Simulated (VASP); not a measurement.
# BW12C12Cl3 in VASP: a series of runs, part 2 of 2

VASP 6.6.1. The steps go on from the part before.

## Step 3: Single point, PBE+D3(BJ)

File INCAR:

```
PREC = Accurate
ENCUT = 520
EDIFF = 1E-6
ISMEAR = -1
SIGMA = 0.15
LREAL = Auto
LASPH = T
NELM = 80
ALGO = Normal
ISIF = 2
LWAVE = F
LCHARG = T
GGA = PE
IVDW = 12
LELF = T
LVHAR = T
NBANDS = 140
```

File KPOINTS:

```
Automatic mesh
0
Gamma
  2 2 1
```

File POSCAR:

```
BW12C12Cl3
1.0
    5.8108000000      0.0000000000      0.0000000000
   -2.9054000000      5.0323000000      0.0000000000
    0.0000000000      0.0000000000     20.1003750000
W C B Cl
12 12 1 3
Direct
    0.0000000000      0.0000000000      0.0497503156
    0.0152428823     -0.0123998967      0.1992400639
    0.0200920772     -0.0299266737      0.3435159792
    0.0000049679      0.5000099358      0.0497503156
    0.0165990184      0.4864574846      0.2039762940
   -0.0019519215      0.4669435447      0.3519685578
    0.5000000000      0.0000000000      0.0497503156
    0.5127796535     -0.0185998450      0.2017425048
    0.5424465785      0.0208055959      0.3458741441
    0.5000049679      0.5000099358      0.0497503156
    0.5111997215      0.4930747372      0.2012101764
    0.5202804405      0.4881068299      0.3469786011
    0.3333316774      0.1666633547      0.1204007388
    0.3396812176      0.1468712120      0.2654776341
    0.0725472301      0.2914770582      0.4633495644
    0.3333366453      0.6666732905      0.1204007388
    0.3521510541      0.6397671045      0.2731839580
    0.3402807904      0.4900542495      0.4531308495
    0.8333316774      0.1666633547      0.1204007388
    0.8534495616      0.1331399161      0.2665572160
    0.8535129529      0.0951652326      0.4207782193
    0.8333366453      0.6666732905      0.1204007388
    0.8449745473      0.6517099537      0.2681691262
    0.8871460750      0.7037338791      0.4244995429
    0.5485845235      0.7833396260      0.4325093437
   -0.2071567037      0.7280766250      0.4971250536
    0.8034456959      0.6425491326      0.7714532689
    1.2254069437      1.2121892574      0.7995721473
```

Potentials or basis: VASP PAW PBE potentials, release 64 (W_sv, C, B, Cl).

Started as:

```bash
$ cat potpaw_PBE.64/W_sv/POTCAR potpaw_PBE.64/C/POTCAR potpaw_PBE.64/B/POTCAR potpaw_PBE.64/Cl/POTCAR > POTCAR
$ mpirun -np 1 vasp_std > vasp.out
```

OUTCAR:

```text
PREC = Accurate
   ENCUT = 520
   EDIFF = 1E-6
   ISMEAR = -1
   LREAL = Auto
   LASPH = T
   NELM = 80
   ISIF = 2
   GGA = PE
   IVDW = 12
 IVDW          = 12

 ion  position               nearest neighbor table
   1  0.000  0.000  0.050-  22 2.20  19 2.20  13 2.20   4 2.91  10 2.91   7 2.91   7 2.91  10 2.91
                             4 2.91   2 3.01
   2  0.015  0.988  0.199-  20 2.06  14 2.11  23 2.19  13 2.26  22 2.27  19 2.41   5 2.90  11 2.90
                             8 2.90   3 2.90   8 2.91  11 2.91   5 2.92   1 3.01
   3  0.020  0.970  0.344-  24 2.11  21 2.14  23 2.21  14 2.25  20 2.27  12 2.85   6 2.87   9 2.90
                             2 2.90   9 2.93   6 2.96  12 2.96
   4  0.000  0.500  0.050-  22 2.20  16 2.20  19 2.20   1 2.91   7 2.91  10 2.91  10 2.91   7 2.91
                             1 2.91   5 3.10
   5  0.017  0.486  0.204-  23 2.13  20 2.18  17 2.19  16 2.32  19 2.33  22 2.48  11 2.86   8 2.88
                             2 2.90   2 2.92   8 2.93  11 2.96   6 2.98   4 3.10
   6  0.998  0.467  0.352-  24 2.31  21 2.34  17 2.38  23 2.40  20 2.41  15 2.58   9 2.62  12 2.84
                             3 2.87   3 2.96  12 2.98   5 2.98   9 3.19
   7  0.500  0.000  0.050-  16 2.20  13 2.20  19 2.20  10 2.91   4 2.91   1 2.91   1 2.91   4 2.91
                            10 2.91   8 3.06
[... 256 lines left out ...]
      6     -71.7956      2.00000
[... 529 lines left out ...]
    131       3.9028      0.00030
    132       4.0549      0.00011
 [bands above 132 left out]

------------------------ aborting loop because EDIFF is reached ----------------------------------------

 Edisp (eV)   -8.51925

 E8    (eV) :    -3.9336

  FORCE on cell =-STRESS in cart. coord.  units (eV):
  Direction    XX          YY          ZZ          XY          YZ          ZX
  --------------------------------------------------------------------------------------
  -------------------------------------------------------------------------------------
  Total     -22.63726   -27.02370   -53.38829    -5.65306     3.30832    -6.19164
  in kB     -61.70605   -73.66289  -145.52915   -15.40945     9.01804   -16.87757
  external pressure =      -93.63 kB  Pullay stress =        0.00 kB

 VOLUME and BASIS-vectors are now :
 -----------------------------------------------------------------------------
  energy-cutoff  :      520.00
  volume of cell :      587.77
      direct lattice vectors                 reciprocal lattice vectors
     5.810800000  0.000000000  0.000000000     0.172093343  0.099358146  0.000000000
    -2.905400000  5.032300000  0.000000000     0.000000000  0.198716293  0.000000000
     0.000000000  0.000000000 20.100375000     0.000000000  0.000000000  0.049750316

 POSITION                                       TOTAL-FORCE (eV/Angst)
 -----------------------------------------------------------------------------------
      0.00000      0.00000      1.00000         0.202094     -0.114359      2.389414
     -2.78080      4.96990      4.00480        -0.050163     -0.335665     -2.078271
     -2.70170      4.88170      6.90480        -0.098495      1.550937     -0.137993
     -1.45270      2.51620      1.00000         0.101003     -0.147677      2.816111
     -1.31690      2.44800      4.10000        -0.620535     -0.200208     -2.491509
      4.44280      2.34980      7.07470         1.717325      1.491985      0.955918
[... 20 lines left out ...]
      2.80180      3.23350     15.50650        -0.411250      0.312499      0.469701
      0.69330      1.06780     16.07170         0.409883     -0.311708     -0.304176
 -----------------------------------------------------------------------------------
    total drift:                                0.000328     -0.007164     -0.056065

  FREE ENERGIE OF THE ION-ELECTRON SYSTEM (eV)
  ---------------------------------------------------
  free  energy   TOTEN  =      -269.3994074309 eV

  energy  without entropy=     -268.5421519878  energy(sigma->0) =     -268.97077971
```

It took 20 min on 1 thread of Intel Xeon Platinum 8488C (Sapphire Rapids), shared host; peak memory 0.82 GiB.

Results:

```yaml
Free_energy: -269.3994 eV
Largest_force: 6.589 eV/Å
Band_gap_on_the_k_mesh: zero (bands 120 and 121 overlap by 0.40 eV)
Dispersion_energy_per_atom: -0.304 eV
```

Forces on the atoms (eV/Å):
```
W    0.202 -0.114  2.389
W   -0.050 -0.336 -2.078
W   -0.098  1.551 -0.138
W    0.101 -0.148  2.816
W   -0.621 -0.200 -2.492
W    1.717  1.492  0.956
W    0.187 -0.030  2.637
W   -0.480  0.923 -2.008
W   -0.508 -2.836 -1.790
W    0.213 -0.090  2.597
W    0.603 -0.888 -2.206
W   -0.931 -0.484 -0.920
C    0.328 -0.027 -0.180
C    1.075  0.224  1.770
C    0.771  1.011 -3.310
C    0.306 -0.263  0.150
C   -0.755  0.951  0.614
C   -3.962 -1.204 -1.774
C    0.260 -0.097  0.059
C   -1.422  0.958  1.697
C   -0.350  3.458  0.296
C    0.233 -0.237 -0.207
C    0.136 -0.370  1.578
C    1.904 -2.154 -5.929
B   -0.337 -0.933  0.143
Cl   1.480 -0.158  5.163
Cl  -0.411  0.312  0.470
Cl   0.410 -0.312 -0.304
```

Caveat: the k points lie up to 0.62 Å⁻¹ apart; there is no dipole correction, which matters where the two faces differ; spin-orbit coupling is left out, which moves the levels of the heavy elements.

## Step 4: Single point, PBE+D3(BJ)

File INCAR:

```
ALGO = Normal
EDIFF = 1E-6
ENCUT = 520
GGA = PE
ISIF = 2
ISMEAR = -1
IVDW = 12
LASPH = T
LCHARG = F
LREAL = Auto
LWAVE = F
NBANDS = 140
NELM = 100
PREC = Accurate
SIGMA = 0.15
```

File KPOINTS:

```
k-points
0
Gamma
  2 2 1
```

File POSCAR:

```
BW12C12Cl3
1.0
    5.8108000000      0.0000000000      0.0000000000
   -2.9054000000      5.0323000000      0.0000000000
    0.0000000000      0.0000000000     20.1003750000
W C B Cl
12 12 1 3
Direct
    0.0000000000      0.0000000000      0.0497503156
    0.0049203311      0.0155197425      0.2036280418
    0.0055190492      0.0665898297      0.3656498946
    0.0000049679      0.5000099358      0.0497503156
    0.0117076603      0.5063092423      0.1988918117
    0.0367689601      0.5757407150      0.3469885512
    0.5000000000      0.0000000000      0.0497503156
    0.5157754579      0.0065973809      0.2026131353
    0.4819212142     -0.0242831310      0.3526899374
    0.5000049679      0.5000099358      0.0497503156
    0.5130650063      0.5039643900      0.1991505134
    0.5305412976      0.5152713471      0.3384314969
    0.3333316774      0.1666633547      0.1204007388
    0.3648802105      0.1769966020      0.2732337083
   -0.4910766412     -0.1046837430      0.4622799326
    0.3333366453      0.6666732905      0.1204007388
    0.3540928230      0.6713232518      0.2751043202
   -0.2944351254      0.1432148322      0.4510612364
    0.8333316774      0.1666633547      0.1204007388
    0.8578918642      0.2126860481      0.2816365366
    0.2444535481     -0.2962859925      0.4502950816
    0.8333366453      0.6666732905      0.1204007388
    0.8294965391      0.6422311865      0.2717113487
    0.8513206561      0.6763110307      0.4174349981
   -0.1457238384      0.5138803330      0.4747125365
    0.0702931168      0.6697732647      0.6121378332
    0.9896333925      0.9857719134      0.8379744159
    1.7231656836      1.3067980844      0.9355895101
```

Started as:

```bash
$ cat potpaw_PBE.64/W_sv/POTCAR potpaw_PBE.64/C/POTCAR potpaw_PBE.64/B/POTCAR potpaw_PBE.64/Cl/POTCAR > POTCAR
$ mpirun -np 1 vasp_std > vasp.out
```

Wall time 57 min (1 thread of Intel Xeon 8259CL, shared host); peak memory 0.84 GiB.

The run converged. Its results:

```
Free energy                : -268.6014 eV
Largest force              : 4.738 eV/Å
Band gap on the k mesh     : zero (bands 120 and 121 overlap by 0.52 eV)
Dispersion energy per atom : -0.304 eV
```

Forces in eV/Å, atoms in the order of the input:
```
W    0.113 -0.017  2.881
W    1.133 -0.544 -0.932
W    0.382 -1.213 -1.885
W   -0.470 -0.251  1.343
W   -0.162  0.327  0.056
W    1.129 -4.588 -0.354
W    0.129  0.698  1.664
W   -0.806  0.032 -0.890
W    0.343  3.557 -1.281
W    0.472 -0.184  2.060
W   -0.432 -0.176 -1.097
W   -1.192 -0.452  2.204
C    0.004 -0.030  0.301
C   -1.099 -0.193 -0.015
C   -2.943 -0.786 -0.317
C    0.285  0.138  0.124
C   -0.130  0.953 -1.556
C    1.417  2.075  0.210
C    0.204  0.098  0.392
C    0.770 -2.120 -0.630
C    2.121  0.697 -0.356
C    0.164  0.308  0.095
C    0.085  2.069 -1.776
C   -3.749  1.480 -0.758
B    2.757 -1.549 -0.688
Cl  -0.417 -0.336 -1.218
Cl   0.008  0.000  0.532
Cl  -0.119  0.009  1.891
```

Levels at points of the mesh, in eV from the Fermi level:
```
           k point  band 118  band 119  band 120  band 121  band 122  band 123  band 124  band 125  band 126  band 127
(0.00, 0.00, 0.00)      0.08      0.18      0.26      0.31      0.47      0.59      0.79      0.90      1.06      1.21
(0.50, 0.00, 0.00)     -0.37     -0.36     -0.33     -0.26     -0.06      0.41      0.48      0.73      1.01      1.10
(0.00, 0.50, 0.00)     -0.38     -0.30     -0.28     -0.12     -0.03      0.30      0.39      0.63      1.01      1.16
(0.50, 0.50, 0.00)     -0.40     -0.33     -0.30     -0.17     -0.09      0.29      0.38      0.77      0.86      0.99
```

Caveat: the k points lie up to 0.62 Å⁻¹ apart, too coarse for converged energies and pressures of a metal; spin-orbit coupling is left out, which moves the levels of the heavy elements.

## Step 5: Overview

```csv
cell,gap on the mesh (eV),largest force (eV/Å)
"as given, atomic positions A",none,7.68
"as given, atomic positions B",none,6.59
"as given, atomic positions C",none,4.74
```

Alike in all rows: task single point; level PBE+D3(BJ); potentials or basis VASP PAW PBE potentials, release 64 (W_sv, C, B, Cl); no spin polarisation; k mesh 2 × 2 × 1; cutoff (eV) 520; smearing fermi-dirac 0.15 eV.

Caveats: all runs use coarse meshes; spin-orbit coupling is left out, which moves the levels of the heavy elements; there is no dipole correction, which matters where the two faces differ (at least some runs).

Absolute energies hang on the potentials; compare differences alone.
